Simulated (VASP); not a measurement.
# ZnCu2SnS4: formation energy of Sn on the Cu site, part 2 of 5

Wanted: what Sn on the Cu site costs in ZnCu2SnS4 and how the lattice relaxes round it. The start is a cell from a database of measured crystal structures.

VASP 6.6.1, plane waves and PAW; the level of theory is named at each step.

So far. Step 2 (Relaxing the host crystal): The run ended after 9 ionic steps, 0.083 eV below its first step, once forces and stress met EDIFFG = -0.02.

## 3. The perfect supercell

Level of this step: PBE, no spin polarisation; plane waves and PAW (Sn, Zn, Cu, S) (VASP).

System of this step: ZnCu2SnS4. Symmetry: I-4, No. 82, tetragonal system. The conventional cell has a = 5.471 Å, b = 5.471 Å, c = 10.917 Å, α = 90.00°, β = 90.00°, γ = 90.00°. Nearest to Sn lie 4 S at 2.47 Å. Nearest to Zn lie 4 S at 2.37 Å. Cu has 4 S at 2.32 Å nearest. S has 2 Cu at 2.32 Å and 1 Zn at 2.37 Å and 1 Sn at 2.47 Å nearest. Farther neighbours and most contacts between anions are not listed.

The same cell, mesh and cutoff without the defect give the energy to subtract and, in a gapped host, the band edges to count from, so that most errors cancel.

File INCAR:

```
SYSTEM = ZnCu2SnS4
PREC = Normal
ENCUT = 300
EDIFF = 1E-05
NELM = 120
ISMEAR = 1
SIGMA = 0.2
LREAL = Auto
ALGO = Fast
GGA = PE
NBANDS = 148
LASPH = .TRUE.
LORBIT = 11
LWAVE = .FALSE.
LCHARG = .FALSE.
KPAR = 4
```

File POSCAR:

```
ZnCu2SnS4
1.0
    0.0000000000      0.0000000000     10.9167543970
    5.4710511328     -5.4710511312      0.0000000000
    5.4710511312      5.4710511328    -10.9167543970
Sn Zn Cu S
4 4 8 16
Direct
    0.5000000000      0.0000000000      0.0000000000
    0.5000000000      0.0000000000      0.5000000000
    0.0000000000      0.5000000000      0.0000000000
    0.0000000000      0.5000000000      0.5000000000
    0.5000000000      0.2500000000      0.2500000000
    0.5000000000      0.2500000000      0.7500000000
    0.0000000000      0.7500000000      0.2500000000
    0.0000000000      0.7500000000      0.7500000000
    0.5000000000      0.7500000000      0.2500000000
    0.5000000000      0.7500000000      0.7500000000
    0.0000000000      0.2500000000      0.2500000000
    0.0000000000      0.2500000000      0.7500000000
    0.0000000000      0.0000000000      0.0000000000
    0.0000000000      0.0000000000      0.5000000000
    0.5000000000      0.5000000000      0.0000000000
    0.5000000000      0.5000000000      0.5000000000
    0.6325655078      0.9963050478      0.2619928694
    0.6325655077      0.9963050479      0.7619928694
    0.1325655078      0.4963050479      0.2619928694
    0.1325655078      0.4963050479      0.7619928694
    0.6257324095      0.7380071306      0.4963050478
    0.6257324095      0.7380071306      0.9963050478
    0.1257324095      0.2380071306      0.4963050478
    0.1257324095      0.2380071306      0.9963050478
    0.1085797689      0.0036949522      0.2380071306
    0.1085797690      0.0036949522      0.7380071306
    0.6085797690      0.5036949521      0.2380071306
    0.6085797690      0.5036949522      0.7380071306
    0.6331223138      0.2619928694      0.0036949522
    0.6331223138      0.2619928694      0.5036949522
    0.1331223138      0.7619928694      0.0036949522
    0.1331223138      0.7619928694      0.5036949522
```

File KPOINTS:

```
Automatic mesh
0
Gamma
4 4 4
0 0 0
```

The projector-augmented-wave data sets are Sn, Zn, Cu and S (PBE family, release 64).

Launch:

```console
$ mpirun -np 4 vasp_std
```

What it wrote:

```text
[banner, memory and clock lines left out]
running    4 mpi-ranks, on    1 nodes
 distrk:  each k-point on    1 cores,    4 groups
 distr:  one band on    1 cores,    1 groups

 POSCAR found type information on POSCAR SnZnCuS
 POSCAR found :  4 types and      32 ions
 LDA part: xc-table for (Slater+PW92), standard interpolation
 POSCAR, INCAR and KPOINTS ok, starting setup
 FFT: planning ... GRIDC
 FFT: planning ... GRID_SOFT
 FFT: planning ... GRID
 WAVECAR not read
 entering main loop
       N       E                     dE             d eps       ncg     rms          rms(c)
DAV:   1     0.196280885900E+04    0.19628E+04   -0.72838E+04  5328   0.122E+03
DAV:   2     0.224543309318E+03   -0.17383E+04   -0.16684E+04  5404   0.354E+02
DAV:   3    -0.106180316231E+03   -0.33072E+03   -0.31922E+03  7044   0.168E+02
DAV:   4    -0.139681811782E+03   -0.33501E+02   -0.32876E+02  8280   0.613E+01
DAV:   5    -0.140499269199E+03   -0.81746E+00   -0.81126E+00  8224   0.116E+01    0.344E+01
RMM:   6    -0.138327048866E+03    0.21722E+01   -0.14544E+02  6156   0.613E+01    0.230E+01
RMM:   7    -0.130027342862E+03    0.82997E+01   -0.51904E+01  6145   0.376E+01    0.135E+01
RMM:   8    -0.130957742382E+03   -0.93040E+00   -0.10865E+01  6749   0.111E+01    0.701E+00
RMM:   9    -0.130475400723E+03    0.48234E+00   -0.55755E+00  6334   0.114E+01    0.291E+00
RMM:  10    -0.130329352017E+03    0.14605E+00   -0.12648E+00  6276   0.493E+00    0.858E-01
RMM:  11    -0.130405497037E+03   -0.76145E-01   -0.78064E-01  7649   0.186E+00    0.114E+00
RMM:  12    -0.130380222329E+03    0.25275E-01   -0.18005E-01  6717   0.163E+00    0.259E-01
RMM:  13    -0.130387646159E+03   -0.74238E-02   -0.59663E-02  7233   0.618E-01    0.506E-01
RMM:  14    -0.130382099976E+03    0.55462E-02   -0.15943E-02  6604   0.542E-01    0.241E-01
RMM:  15    -0.130382567804E+03   -0.46783E-03   -0.52644E-03  7774   0.162E-01    0.155E-01
RMM:  16    -0.130383617009E+03   -0.10492E-02   -0.30405E-03  7260   0.158E-01    0.314E-01
RMM:  17    -0.130383112320E+03    0.50469E-03   -0.60911E-04  6929   0.822E-02    0.325E-01
RMM:  18    -0.130382767244E+03    0.34508E-03   -0.25396E-03  7699   0.124E-01    0.275E-01
RMM:  19    -0.130382615105E+03    0.15214E-03   -0.56849E-04  6440   0.102E-01    0.139E-01
RMM:  20    -0.130382621913E+03   -0.68077E-05   -0.12556E-04  5290   0.261E-02    0.131E-01
RMM:  21    -0.130382578074E+03    0.43839E-04   -0.66238E-05  5451   0.249E-02    0.112E-01
RMM:  22    -0.130382577580E+03    0.49435E-06   -0.19508E-05  4054   0.160E-02
   1 F= -.13038258E+03 E0= -.13039143E+03  d E =0.265639E-01
```

Run time: 7.4 min. Hardware: 4 MPI ranks of AMD EPYC 7R43, shared host; peak memory 2.5 GiB.

From OUTCAR (step 3):

```text
  LATTYP: Found a simple tetragonal cell.
 ALAT       =     7.7372347113
 C/A-ratio  =     1.4109374737

The static configuration has the point symmetry S_4 .

 Found     18 irreducible k-points:

   k-points           NKPTS =     18   k-points in BZ     NKDIM =     18   number of bands    NBANDS=    148

   dimension x,y,z NGX =    48 NGY =   36 NGZ =   60
   dimension x,y,z NGXF=    96 NGYF=   72 NGZF=  120

   ENCUT  =  300.0 eV  22.05 Ry    4.70 a.u.  15.42 10.93 18.90*2*pi/ulx,y,z

   NELECT =     248.0000    total number of electrons

 E-fermi :   4.2420

 k-point     1 :       0.0000    0.0000    0.0000
  band No.  band energies     occupation
    ...
    120       3.8619      2.02177
    121       3.8619      2.02177
    122       4.1872      1.44499
    123       4.1872      1.44464
    124       4.2535      0.90241
    125       4.3301      0.32825
    126       4.7560     -0.00168
    127       4.7560     -0.00168
    128       5.4253     -0.00000
    129       6.2156     -0.00000
    ...

 k-point     2 :       0.2500   -0.0000    0.0000
  band No.  band energies     occupation
    ...
    120       3.6760      2.00047
    121       3.7227      2.00149
    122       3.9001      2.03626
    123       4.0691      2.00955
    124       4.1152      1.86908
    125       5.0058     -0.00000
    126       5.0286     -0.00000
    127       5.1435     -0.00000
    128       5.4091     -0.00000
    129       6.5928     -0.00000
    ...

  Total       -1.5384045     -1.5384045     -1.1412092     -0.0000003     -0.0000000     -0.0000000
  in kB       -3.7715167     -3.7715167     -2.7977619     -0.0000007     -0.0000000     -0.0000000
  external PRESSURE =      -3.4469318 kB  Pullay stress =       0.0000000 kB

  energy-cutoff  :      300.00
  volume of cell :      653.53
      direct lattice vectors                 reciprocal lattice vectors
     0.000000000  0.000000000 10.916754397     0.091390116  0.091390116  0.091602317
     5.471051133 -5.471051131  0.000000000     0.091390116 -0.091390116  0.000000000
     5.471051131  5.471051133-10.916754397     0.091390116  0.091390116  0.000000000

 POSITION                                       TOTAL-FORCE (eV/Angst)
 -----------------------------------------------------------------------------------
      0.00000      0.00000      5.45838         0.000000     -0.000000     -0.000000
      2.73553      2.73553      0.00000         0.000000     -0.000000     -0.000000
      2.73553     -2.73553      0.00000         0.000000     -0.000000     -0.000000
      5.47105      0.00000     -5.45838         0.000000     -0.000000     -0.000000
      2.73553      0.00000      2.72919         0.000000     -0.000000     -0.000000
      5.47105      2.73553     -2.72919         0.000000     -0.000000     -0.000000
      5.47105     -2.73553     -2.72919         0.000000     -0.000000     -0.000000
      8.20658      0.00000     -8.18757         0.000000     -0.000000     -0.000000
      5.47105     -2.73553      2.72919         0.000000     -0.000000     -0.000000
      8.20658      0.00000     -2.72919         0.000000     -0.000000     -0.000000
      2.73553      0.00000     -2.72919         0.000000     -0.000000     -0.000000
      5.47105      2.73553     -8.18757         0.000000     -0.000000     -0.000000
      0.00000      0.00000      0.00000         0.000000     -0.000000     -0.000000
      2.73553      2.73553     -5.45838         0.000000     -0.000000     -0.000000
      2.73553     -2.73553      5.45838         0.000000     -0.000000     -0.000000
      5.47105      0.00000      0.00000         0.000000     -0.000000     -0.000000
      6.88421     -4.01746      4.04545        -0.008304     -0.000518      0.010872
      9.61974     -1.28193     -1.41293        -0.008304     -0.000518      0.010872
      4.14869     -1.28193     -1.41293        -0.008304     -0.000518      0.010872
      6.88421      1.45359     -6.87130        -0.008304     -0.000518      0.010872
      6.75299     -1.32236      1.41293         0.000518     -0.008304     -0.010872
      9.48851      1.41316     -4.04545         0.000518     -0.008304     -0.010872
      4.01746      1.41316     -4.04545         0.000518     -0.008304     -0.010872
      6.75299      4.14869     -9.50383         0.000518     -0.008304     -0.010872
      1.32236      1.28193     -1.41293         0.008304      0.000518      0.010872
      4.05789      4.01746     -6.87130         0.008304      0.000518      0.010872
      4.05789     -1.45359      4.04545         0.008304      0.000518      0.010872
      6.79342      1.28193     -1.41293         0.008304      0.000518      0.010872
      1.45359     -1.41316      6.87130        -0.000518      0.008304     -0.010872
      4.18912      1.32236      1.41293        -0.000518      0.008304     -0.010872
      4.18912     -4.14869      1.41293        -0.000518      0.008304     -0.010872
      6.92464     -1.41316     -4.04545        -0.000518      0.008304     -0.010872
 -----------------------------------------------------------------------------------
    total drift:                                0.002086      0.002121      0.000152

  FREE ENERGIE OF THE ION-ELECTRON SYSTEM (eV)
  ---------------------------------------------------
  free  energy   TOTEN  =      -130.3825775801 eV

  energy  without entropy=     -130.4091415238  energy(sigma->0) =     -130.39143223

 total charge
# of ion       s       p       d       tot
------------------------------------------
    1        1.339   1.554   0.293   3.187
    2        1.339   1.554   0.293   3.187
    3        1.339   1.554   0.293   3.187
    4        1.339   1.554   0.293   3.187
    5        0.523   0.449   9.786  10.758
    6        0.523   0.449   9.786  10.758
    7        0.523   0.449   9.786  10.758
    8        0.523   0.449   9.786  10.758
    9        0.362   0.358   9.261   9.982
   10        0.362   0.358   9.261   9.982
   11        0.362   0.358   9.261   9.982
   12        0.362   0.358   9.261   9.982
   13        0.361   0.354   9.261   9.977
   14        0.361   0.354   9.261   9.977
   15        0.361   0.354   9.261   9.977
   16        0.361   0.354   9.261   9.977
   17        1.331   2.374   0.000   3.705
   18        1.331   2.374   0.000   3.705
   19        1.331   2.374   0.000   3.705
   20        1.331   2.374   0.000   3.705
   21        1.331   2.374   0.000   3.705
   22        1.331   2.374   0.000   3.705
   23        1.331   2.374   0.000   3.705
   24        1.331   2.374   0.000   3.705
   25        1.331   2.374   0.000   3.705
   26        1.331   2.374   0.000   3.705
   27        1.331   2.374   0.000   3.705
   28        1.331   2.374   0.000   3.705
   29        1.331   2.374   0.000   3.705
   30        1.331   2.374   0.000   3.705
   31        1.331   2.374   0.000   3.705
   32        1.331   2.374   0.000   3.705
--------------------------------------------------
tot         31.629  48.853 114.409 194.891

[... 1 part as in an earlier step ...]

[... 7 further parts left out ...]
```

This step gave:

```yaml
electronic_cycles: 22
electrons: 248
free_energy_toten: -130.3826 eV
energy_at_zero_smearing: -130.3914 eV
fermi_energy: 4.242 eV
```

A spacing of under 0.3 eV between levels on this mesh is not given as a gap, since the run was smeared as a metal.

The host is treated as a metal, as its relaxation found a gap under 0.3 eV or none, and only the neutral defect is run.

(Part 2 of 5 ends here.)

[Lines on the potential files, build, host, timing and source positions are cut from VASP's logs without a mark.]

[Logs are printed without paths, hosts, clocks, repeated set-up lines and the standing remarks that a program may print on its own settings, such as how far it seeks lower states.]

[Hosts, paths, dates, database ids (printed as entryN), source tags and the programs' standing remarks are cut or masked in the printed files.]

[In band tables of VASP the shares of atoms and orbitals are scaled to a sum of 1 inside the atoms' spheres.]

[Runs that stopped without an error message from VASP are left out.]
